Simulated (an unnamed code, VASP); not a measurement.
**Ca4In8Au4O: VASP beside the unnamed code**

One calculation is typed for both programs; each brings its own data sets and cutoff. How far apart do they land? The structure shown is the end of the VASP relaxation below.

Calculated with the unnamed code; plane waves, with VASP 6.6.1 beside it; single point at PBEsol.

### Step 1. The starting structure

The cell holds 17 atoms: 4 Au, 8 In, 4 Ca and 1 O. Cell: a = 5.844 Å, b = 11.687 Å, c = 7.659 Å, α = 90.0°, β = 90.0°, γ = 134.8°. It derives from CaIn2Au. Nearest the centre at fractional (0.000, 0.500, 0.500): O17 at 0.47 Å, Ca16 at 2.04 Å, Ca13 at 2.13 Å, In11 at 2.65 Å, In12 at 2.65 Å, In7 at 2.76 Å, In8 at 2.78 Å, Au2 at 3.03 Å.

### Step 2. VASP: relaxation, PBEsol

This run makes the geometry at which the two programs are then compared.

Lines of VASP's logs that name or quote its potential files are left out.

File INCAR:

```
SYSTEM = Ca4In8Au4O
PREC = Normal
ENCUT = 400
EDIFF = 1E-05
NELM = 120
ISMEAR = 1
SIGMA = 0.15
LREAL = Auto
ALGO = Fast
GGA = PS
NBANDS = 70
LASPH = .TRUE.
LORBIT = 11
LWAVE = .FALSE.
LCHARG = .FALSE.
KPAR = 3
IBRION = 2
NSW = 60
ISIF = 2
EDIFFG = -0.05
POTIM = 0.4
MAXMIX = 40
ISYM = 0
```

File POSCAR:

```
Ca4In8Au4O
1.0
    2.2469605198     -5.3942296866      0.0000000000
    4.4939210396     10.7884593732      0.0000000000
    0.0000000000      0.0000000000      7.6586215528
Au In Ca O
4 8 4 1
Direct
    0.7856598121      0.1087081013      0.2508629153
    0.7781669244      0.6051168932      0.2511656786
    0.2108880698      0.3921662781      0.7509520575
    0.2156113864      0.8935033307      0.7514277060
    0.6323986736      0.1805231064      0.9484907435
    0.6379657236      0.6836822773      0.9489860351
    0.3616227191      0.3157087909      0.4497710300
    0.3610002406      0.8182733210      0.4523787633
    0.3560617814      0.3099031987      0.0497938267
    0.3623507788      0.8169456706      0.0508177551
    0.6468610725      0.1859948130      0.5492641415
    0.6432666096      0.6874579614      0.5519817804
    0.0739107801      0.4607570470      0.2504373235
    0.0759035553      0.9625333849      0.2482157973
    0.9282876970      0.0355355242      0.7497433743
    0.9272158848      0.5368170006      0.7486778517
    0.0843237087      0.4743694845      0.5425045415
```

File KPOINTS:

```
Automatic mesh
0
Gamma
4 2 3
0 0 0
```

The projector-augmented-wave data sets are Au, In, Ca_pv and O (PBE family, release 64).

Started as:

```
> mpirun -np 3 vasp_std
```

Numbers of over 12 decimals in the logs are rounded to 6 here.

What it wrote:

```text
[banner, memory and clock lines left out]
running    3 mpi-ranks, on    1 nodes
 distrk:  each k-point on    1 cores,    3 groups
 distr:  one band on    1 cores,    1 groups

 POSCAR found type information on POSCAR AuInCaO
 POSCAR found :  4 types and      17 ions
|                                                                             |
|               ----> ADVICE to this user running VASP <----                  |
|                                                                             |
|     You enforced a specific xc type in the INCAR file but a different       |
|     [... a line on the potential file left out ...]
|     I HOPE YOU KNOW WHAT YOU ARE DOING!                                     |
|                                                                             |

 LDA part: xc-table for (Slater+PW92), standard interpolation
|                                                                             |
|           W    W    AA    RRRRR   N    N  II  N    N   GGGG   !!!           |
|           W    W   A  A   R    R  NN   N  II  NN   N  G    G  !!!           |
|           W    W  A    A  R    R  N N  N  II  N N  N  G       !!!           |
|           W WW W  AAAAAA  RRRRR   N  N N  II  N  N N  G  GGG   !            |
|           WW  WW  A    A  R   R   N   NN  II  N   NN  G    G                |
|           W    W  A    A  R    R  N    N  II  N    N   GGGG   !!!           |
|                                                                             |
|     Your reciprocal lattice and k-lattice belong to different lattice       |
|     classes:                                                                |
|                                                                             |
|        The reciprocal lattice is simple monoclinic,                         |
|        whereas your k-lattice is base centered orthorhombic.                |
|                                                                             |
|     Results are often still useful ...                                      |
|                                                                             |

 POSCAR, INCAR and KPOINTS ok, starting setup
 FFT: planning ... GRIDC
 FFT: planning ... GRID_SOFT
 FFT: planning ... GRID
 WAVECAR not read
 entering main loop
       N       E                     dE             d eps       ncg     rms          rms(c)
DAV:   1     0.119195011081E+04    0.11920E+04   -0.29670E+04  2368   0.159E+03
DAV:   2     0.256650932224E+03   -0.93530E+03   -0.88580E+03  2000   0.511E+02
DAV:   3    -0.289146182515E+02   -0.28557E+03   -0.26570E+03  2632   0.186E+02
DAV:   4    -0.700576173050E+02   -0.41143E+02   -0.40064E+02  3208   0.780E+01
DAV:   5    -0.715057203698E+02   -0.14481E+01   -0.14258E+01  3120   0.162E+01    0.202E+01
RMM:   6    -0.653688069156E+02    0.61369E+01   -0.45094E+01  2896   0.205E+01    0.124E+01
RMM:   7    -0.646435581531E+02    0.72525E+00   -0.30335E+00  2742   0.714E+00    0.696E+00
RMM:   8    -0.644388661488E+02    0.20469E+00   -0.14386E+00  3087   0.412E+00    0.198E+00
RMM:   9    -0.644109884729E+02    0.27878E-01   -0.30420E-01  3022   0.174E+00    0.805E-01
RMM:  10    -0.644073192137E+02    0.36693E-02   -0.69052E-02  3220   0.836E-01    0.596E-01
RMM:  11    -0.644077003123E+02   -0.38110E-03   -0.15389E-02  2896   0.439E-01    0.223E-01
RMM:  12    -0.644073930049E+02    0.30731E-03   -0.66767E-03  3178   0.255E-01    0.542E-02
WARNING in EDDRMM: call to ZHEGV failed, returncode =   6  3     22
RMM:  13    -0.644074909567E+02   -0.97952E-04   -0.18729E-03  3110   0.128E-01    0.489E-02
WARNING in EDDRMM: call to ZHEGV failed, returncode =   8  4     25
RMM:  14    -0.644075006674E+02   -0.97107E-05   -0.42506E-04  3038   0.665E-02    0.121E-02
RMM:  15    -0.644075083659E+02   -0.76985E-05   -0.15724E-04  2675   0.387E-02    0.688E-03
WARNING in EDDRMM: call to ZHEGV failed, returncode =   6  3     47
RMM:  16    -0.644075102276E+02   -0.18618E-05   -0.46446E-05  2003   0.253E-02
   1 F= -.64407510E+02 E0= -.64408645E+02  d E =-.644075E+02
[...]
WARNING in EDDRMM: call to ZHEGV failed, returncode =   8  4     49
[... from here on, the cycles between the ionic steps are left out ...]
   9 F= -.64737134E+02 E0= -.64741759E+02  d E =-.115613E-01
[...]
WARNING in EDDRMM: call to ZHEGV failed, returncode =   6  3     37
  10 F= -.64742358E+02 E0= -.64746754E+02  d E =-.522335E-02
  11 F= -.64744728E+02 E0= -.64748910E+02  d E =-.759352E-02
  12 F= -.64745451E+02 E0= -.64749140E+02  d E =-.831677E-02
[...]
WARNING in EDDRMM: call to ZHEGV failed, returncode =   8  4     33
  13 F= -.64745741E+02 E0= -.64749661E+02  d E =-.860652E-02
  14 F= -.64749547E+02 E0= -.64753143E+02  d E =-.380630E-02
  15 F= -.64749696E+02 E0= -.64753236E+02  d E =-.395573E-02
  16 F= -.64752638E+02 E0= -.64755984E+02  d E =-.294186E-02
[...]
WARNING in EDDRMM: call to ZHEGV failed, returncode =   6  3     23
[...]
WARNING in EDDRMM: call to ZHEGV failed, returncode =   6  3     35
WARNING in EDDRMM: call to ZHEGV failed, returncode =   6  3     29
  17 F= -.64752785E+02 E0= -.64756063E+02  d E =-.308894E-02
 curvature:  -5.37 expect dE=-0.443E-02 dE for cont linesearch -0.139E-04
 trial: gam= 0.53111 g(F)=  0.826E-03 g(S)=  0.000E+00 ort = 0.100E-03 (trialstep = 0.332E+01)
 search vector abs. value=  0.203E-02
 bond charge predicted
       N       E                     dE             d eps       ncg     rms          rms(c)
DAV:   1    -0.647416826485E+02    0.11103E-01   -0.23823E+00  2428   0.706E+00    0.299E-01
RMM:   2    -0.647535614597E+02   -0.11879E-01   -0.12465E-01  3006   0.159E+00    0.237E-01
RMM:   3    -0.647546271878E+02   -0.10657E-02   -0.20051E-02  3062   0.670E-01    0.105E-01
RMM:   4    -0.647549496920E+02   -0.32250E-03   -0.47973E-03  3243   0.266E-01    0.644E-02
RMM:   5    -0.647549812621E+02   -0.31570E-04   -0.70567E-04  3113   0.104E-01    0.606E-02
RMM:   6    -0.647549670369E+02    0.14225E-04   -0.19192E-04  2879   0.661E-02    0.395E-02
RMM:   7    -0.647549631618E+02    0.38751E-05   -0.83868E-05  2284   0.371E-02
  18 F= -.64754963E+02 E0= -.64758184E+02  d E =-.217773E-02
 trial-energy change:   -0.002178  1 .order   -0.001974   -0.002914   -0.001034
 step:   4.3047(harm=  5.1397)  dis= 0.02033  next Energy=   -64.755123 (dE=-0.234E-02)
 reached required accuracy - stopping structural energy minimisation
```

Parts of OUTCAR (step 2):

```text
ion  position               nearest neighbor table
   1  0.786  0.109  0.251-  11 2.78   5 2.82   9 2.82   7 2.83   8 2.86  10 2.87  14 3.14  13 3.16
                            14 3.18
   2  0.778  0.605  0.251-  12 2.81   6 2.82   7 2.84   8 2.87  10 2.87   9 2.89  13 3.15  13 3.16
                            14 3.20
   3  0.211  0.392  0.751-  17 2.24  11 2.81   7 2.83   9 2.83   5 2.84   6 2.86  12 2.89  16 3.09
                            15 3.23  16 3.23
   4  0.216  0.894  0.751-   8 2.79  10 2.81   5 2.82  12 2.82   6 2.83  11 2.88  15 3.08  16 3.21
                            15 3.22
   5  0.632  0.181  0.948-   1 2.82   4 2.82   3 2.84   9 2.99  11 3.06  14 3.27  13 3.29  10 3.42
                             9 3.43  15 3.51  15 3.51  16 3.54
   6  0.638  0.684  0.949-   2 2.82   4 2.83   3 2.86  10 3.03  12 3.04  14 3.27  13 3.30  10 3.42
                            16 3.50   9 3.50  15 3.51  16 3.54
   7  0.362  0.316  0.450-   3 2.83   1 2.83   2 2.84  11 3.04   9 3.06  15 3.28  16 3.29  11 3.38
                            13 3.47  12 3.48  14 3.54  13 3.55
   8  0.361  0.818  0.452-   4 2.79   1 2.86   2 2.87  12 3.03  10 3.08  16 3.26  15 3.28  12 3.39
                            11 3.42  14 3.47  13 3.58  14 3.58
   9  0.356  0.310  0.050-   1 2.82   3 2.83   2 2.89   5 2.99   7 3.06  15 3.24  16 3.32   5 3.43
                            14 3.48   6 3.50  13 3.50  13 3.56
  10  0.362  0.817  0.051-   4 2.81   1 2.87   2 2.87   6 3.03   8 3.08  16 3.29  15 3.30   6 3.42
                             5 3.42  14 3.46  14 3.55  13 3.55
  11  0.647  0.186  0.549-  17 2.40   1 2.78   3 2.81   4 2.88   7 3.04   5 3.06  13 3.24  14 3.32
                             7 3.38   8 3.42  15 3.50  16 3.52  15 3.56
  12  0.643  0.687  0.552-  17 2.33   2 2.81   4 2.82   3 2.89   8 3.03   6 3.04  14 3.27  13 3.32
                             8 3.39  15 3.47   7 3.48  16 3.50  16 3.54
  13  0.074  0.461  0.250-  17 2.24   2 3.15   2 3.16   1 3.16  11 3.24   5 3.29   6 3.30  12 3.32
                             7 3.47   9 3.50   7 3.55  10 3.55   9 3.56   8 3.58  16 4.14  16 4.17
  14  0.076  0.963  0.248-   1 3.14   1 3.18   2 3.20   5 3.27   6 3.27  12 3.27  11 3.32  10 3.46
                             8 3.47   9 3.48   7 3.54  10 3.55   8 3.58  15 4.13  15 4.15
  15  0.928  0.036  0.750-   4 3.08   4 3.22   3 3.23   9 3.24   7 3.28   8 3.28  10 3.30  12 3.47
                            11 3.50   6 3.51   5 3.51   5 3.51  11 3.56  14 4.13  14 4.15
  16  0.927  0.537  0.749-  17 2.19   3 3.09   4 3.21   3 3.23   8 3.26   7 3.29  10 3.29   9 3.32
                            12 3.50   6 3.50  11 3.52  12 3.54   6 3.54   5 3.54  13 4.14  13 4.17
  17  0.084  0.474  0.543-  16 2.19  13 2.24   3 2.24  12 2.33  11 2.40

 Found     14 irreducible k-points:

   k-points           NKPTS =     14   k-points in BZ     NKDIM =     14   number of bands    NBANDS=     70

   dimension x,y,z NGX =    30 NGY =   60 NGZ =   40
   dimension x,y,z NGXF=    60 NGYF=  120 NGZF=   80

   ENCUT  =  400.0 eV  29.40 Ry    5.42 a.u.   9.53 19.06 12.49*2*pi/ulx,y,z

   NELECT =     106.0000    total number of electrons

 k-points in reciprocal lattice and weights: Automatic mesh
   0.00000000  0.00000000  0.00000000       0.042
   0.25000000  0.00000000  0.00000000       0.083
   0.50000000  0.00000000  0.00000000       0.042
   0.00000000  0.50000000  0.00000000       0.042
   0.25000000  0.50000000  0.00000000       0.083
   0.50000000  0.50000000  0.00000000       0.042
   0.00000000  0.00000000  0.33333333       0.083
   0.25000000  0.00000000  0.33333333       0.083
  -0.25000000  0.00000000  0.33333333       0.083
[...]
-0.25000000  0.50000000  0.33333333       0.083
   0.50000000  0.50000000  0.33333333       0.083

 average (electrostatic) potential at core
       1 -68.2635       2 -68.1754       3 -68.1383       4 -68.1811       5 -36.2710
       6 -36.2448       7 -36.2690       8 -36.2650       9 -36.2764      10 -36.2814
      11 -36.3443      12 -36.3400      13 -44.2993      14 -44.9864      15 -45.0185
      16 -44.4063      17 -69.3611

 E-fermi :   5.9229

 k-point     1 :       0.0000    0.0000    0.0000
  band No.  band energies     occupation
    ...
     50       5.0469      2.00000
     51       5.2090      2.00000
     52       5.4463      2.00007
     53       5.6331      2.01976
     54       5.9254      0.97188
     55       6.5006     -0.00000
     56       6.7240     -0.00000
     57       6.9420     -0.00000
     58       7.1214     -0.00000
     59       7.2545     -0.00000
    ...

 k-point     2 :       0.2500    0.0000    0.0000
  band No.  band energies     occupation
    ...
     49       4.5632      2.00000
     50       4.8223      2.00000
     51       5.1267      2.00000
     52       5.3806      2.00000
     53       5.8168      1.92508
     54       6.1255     -0.06683
     55       6.2494     -0.00869
     56       7.0288     -0.00000
     57       7.1723     -0.00000
     58       7.5211     -0.00000
    ...

 k-point     3 :       0.5000    0.0000    0.0000
  band No.  band energies     occupation
    ...
     48       3.7771      2.00000
     49       4.1448      2.00000
     50       4.3632      2.00000
     51       5.1997      2.00000
     52       5.7364      2.07081
     53       6.3775     -0.00016
     54       6.6384     -0.00000
     55       7.2084     -0.00000
     56       7.5507     -0.00000
     57       7.8995     -0.00000
    ...

  Total        2.0288223      1.3875490      2.7340967     -0.2287006     -2.0985529     -0.2908038
  in kB        8.7542532      5.9871954     11.7974724     -0.9868301     -9.0551371     -1.2548018
  external PRESSURE =       8.8463070 kB  Pullay stress =       0.0000000 kB

  energy-cutoff  :      400.00
  volume of cell :      371.31
      direct lattice vectors                 reciprocal lattice vectors
     2.246960520 -5.394229687  0.000000000     0.222522824 -0.092691641  0.000000000
     4.493921040 10.788459373  0.000000000     0.111261412  0.046345820  0.000000000
     0.000000000  0.000000000  7.658621553     0.000000000  0.000000000  0.130571800

 POSITION                                       TOTAL-FORCE (eV/Angst)
 -----------------------------------------------------------------------------------
      2.25476     -3.05727      1.87066        -0.005669      0.001248      0.010612
      4.50022      2.35737      1.93175        -0.006340     -0.001838     -0.015834
      2.25595      2.90357      5.90180         0.011299      0.031275      0.005505
      4.47621      8.43670      5.75266        -0.007309     -0.000384     -0.012700
      2.23055     -1.48262      7.22802         0.005604      0.001574      0.007654
      4.51110      3.92799      7.25945         0.011382      0.001058     -0.018697
      2.18815      1.47767      3.49068         0.021542     -0.011969      0.004755
      4.57825      6.86382      3.44322        -0.023997     -0.012234     -0.009550
      2.26513      1.35348      0.51295        -0.002664      0.005073     -0.004246
      4.47348      6.84137      0.42389        -0.010318      0.006142     -0.008542
      2.29690     -1.43789      4.18389         0.004691     -0.012852      0.024187
      4.43177      3.93421      4.19966        -0.003559     -0.017058      0.001421
      2.26007      4.61312      1.85297        -0.004991     -0.004810      0.024690
      4.49547      9.99496      1.94235         0.003166     -0.013465      0.025788
      2.22271     -4.64367      5.76360         0.007279      0.009497     -0.024136
      4.51260      0.74107      5.72754        -0.005607      0.005781      0.006900
      2.25997      4.93931      3.96144         0.005491      0.012963     -0.017807
 -----------------------------------------------------------------------------------
    total drift:                               -0.024149      0.011994      0.003210

  FREE ENERGIE OF THE ION-ELECTRON SYSTEM (eV)
  ---------------------------------------------------
  free  energy   TOTEN  =       -64.7549631618 eV

  energy  without entropy=      -64.7646256461  energy(sigma->0) =      -64.75818399

 reached required accuracy - stopping structural energy minimisation

 total charge
# of ion       s       p       d       tot
------------------------------------------
    1        0.679   0.444   8.635   9.758
    2        0.680   0.423   8.642   9.745
    3        0.685   0.390   8.668   9.743
    4        0.684   0.408   8.650   9.743
    5        1.259   1.389   0.151   2.800
    6        1.259   1.391   0.144   2.794
    7        1.266   1.332   0.146   2.744
    8        1.268   1.336   0.144   2.748
    9        1.257   1.403   0.157   2.818
   10        1.256   1.374   0.148   2.779
   11        1.232   1.288   0.174   2.694
   12        1.230   1.301   0.186   2.717
   13        0.245   6.212   0.639   7.096
   14        0.217   6.164   0.476   6.857
   15        0.216   6.160   0.478   6.855
   16        0.241   6.204   0.627   7.072
   17        1.609   3.381   0.000   4.990
--------------------------------------------------
tot         15.284  40.600  38.068  93.951

[... 3 further parts left out ...]
```

The data set In keeps the semicore shell frozen, which is cheaper and a little less accurate.

[end of part 1 of 2]

[Lines on the potential files, build, host, timing and source positions are cut from VASP's logs without a mark.]

[Logs are printed without paths, hosts, clocks, repeated set-up lines and the standing remarks that a program may print on its own settings, such as how far it seeks lower states.]

[Hosts, paths, dates, database ids (printed as entryN), source tags and the programs' standing remarks are cut or masked in the printed files.]
